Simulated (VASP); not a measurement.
Sn2Ir: equation of state with LDA

Sn2Ir:

```
Ir Sn
1.0
     0.00000    3.15423    3.15423
     3.15423    0.00000    3.15423
     3.15423    3.15423    0.00000
Ir Sn
1 2
Cartesian
  0.0000 0.0000 0.0000
  4.7313 4.7313 4.7313
  1.5771 1.5771 1.5771
```

```json
{"Program": "VASP 6.6.1", "Task": "equation of state", "Functional": "LDA", "Potentials or basis": "VASP PAW LDA potentials, release 64 (Ir, Sn_d)", "Cutoff": "520 eV", "k mesh": "6 × 6 × 6", "Occupations": "fermi-dirac, width 0.05 eV", "Spin": "no spin polarisation", "Ladder": "gaps", "Further INCAR settings": "ALGO = Normal; EDIFF = 1e-06"}
```

- Equilibrium volume: 20.92 Å³/atom
- Bulk modulus: 134 GPa
- Pressure derivative of the bulk modulus: 5.9 (rough: it moves with the points fitted)

Energy against volume, from the lowest point:
| volume (Å³/atom) | energy (meV/atom) |
| --- | --- |
| 20.085 | 15.33 |
| 20.503 | 3.65 |
| 20.921 | 0.00 |
| 21.340 | 3.34 |
| 21.758 | 12.77 |

All runs of the series together: 93 s on 1 thread of Intel(R) Xeon(R) Platinum 8259CL CPU @ 2.50GHz (Skylake/Cascade Lake), with other jobs on the host.

Spin-orbit coupling is left out, which matters for the levels of Ir.
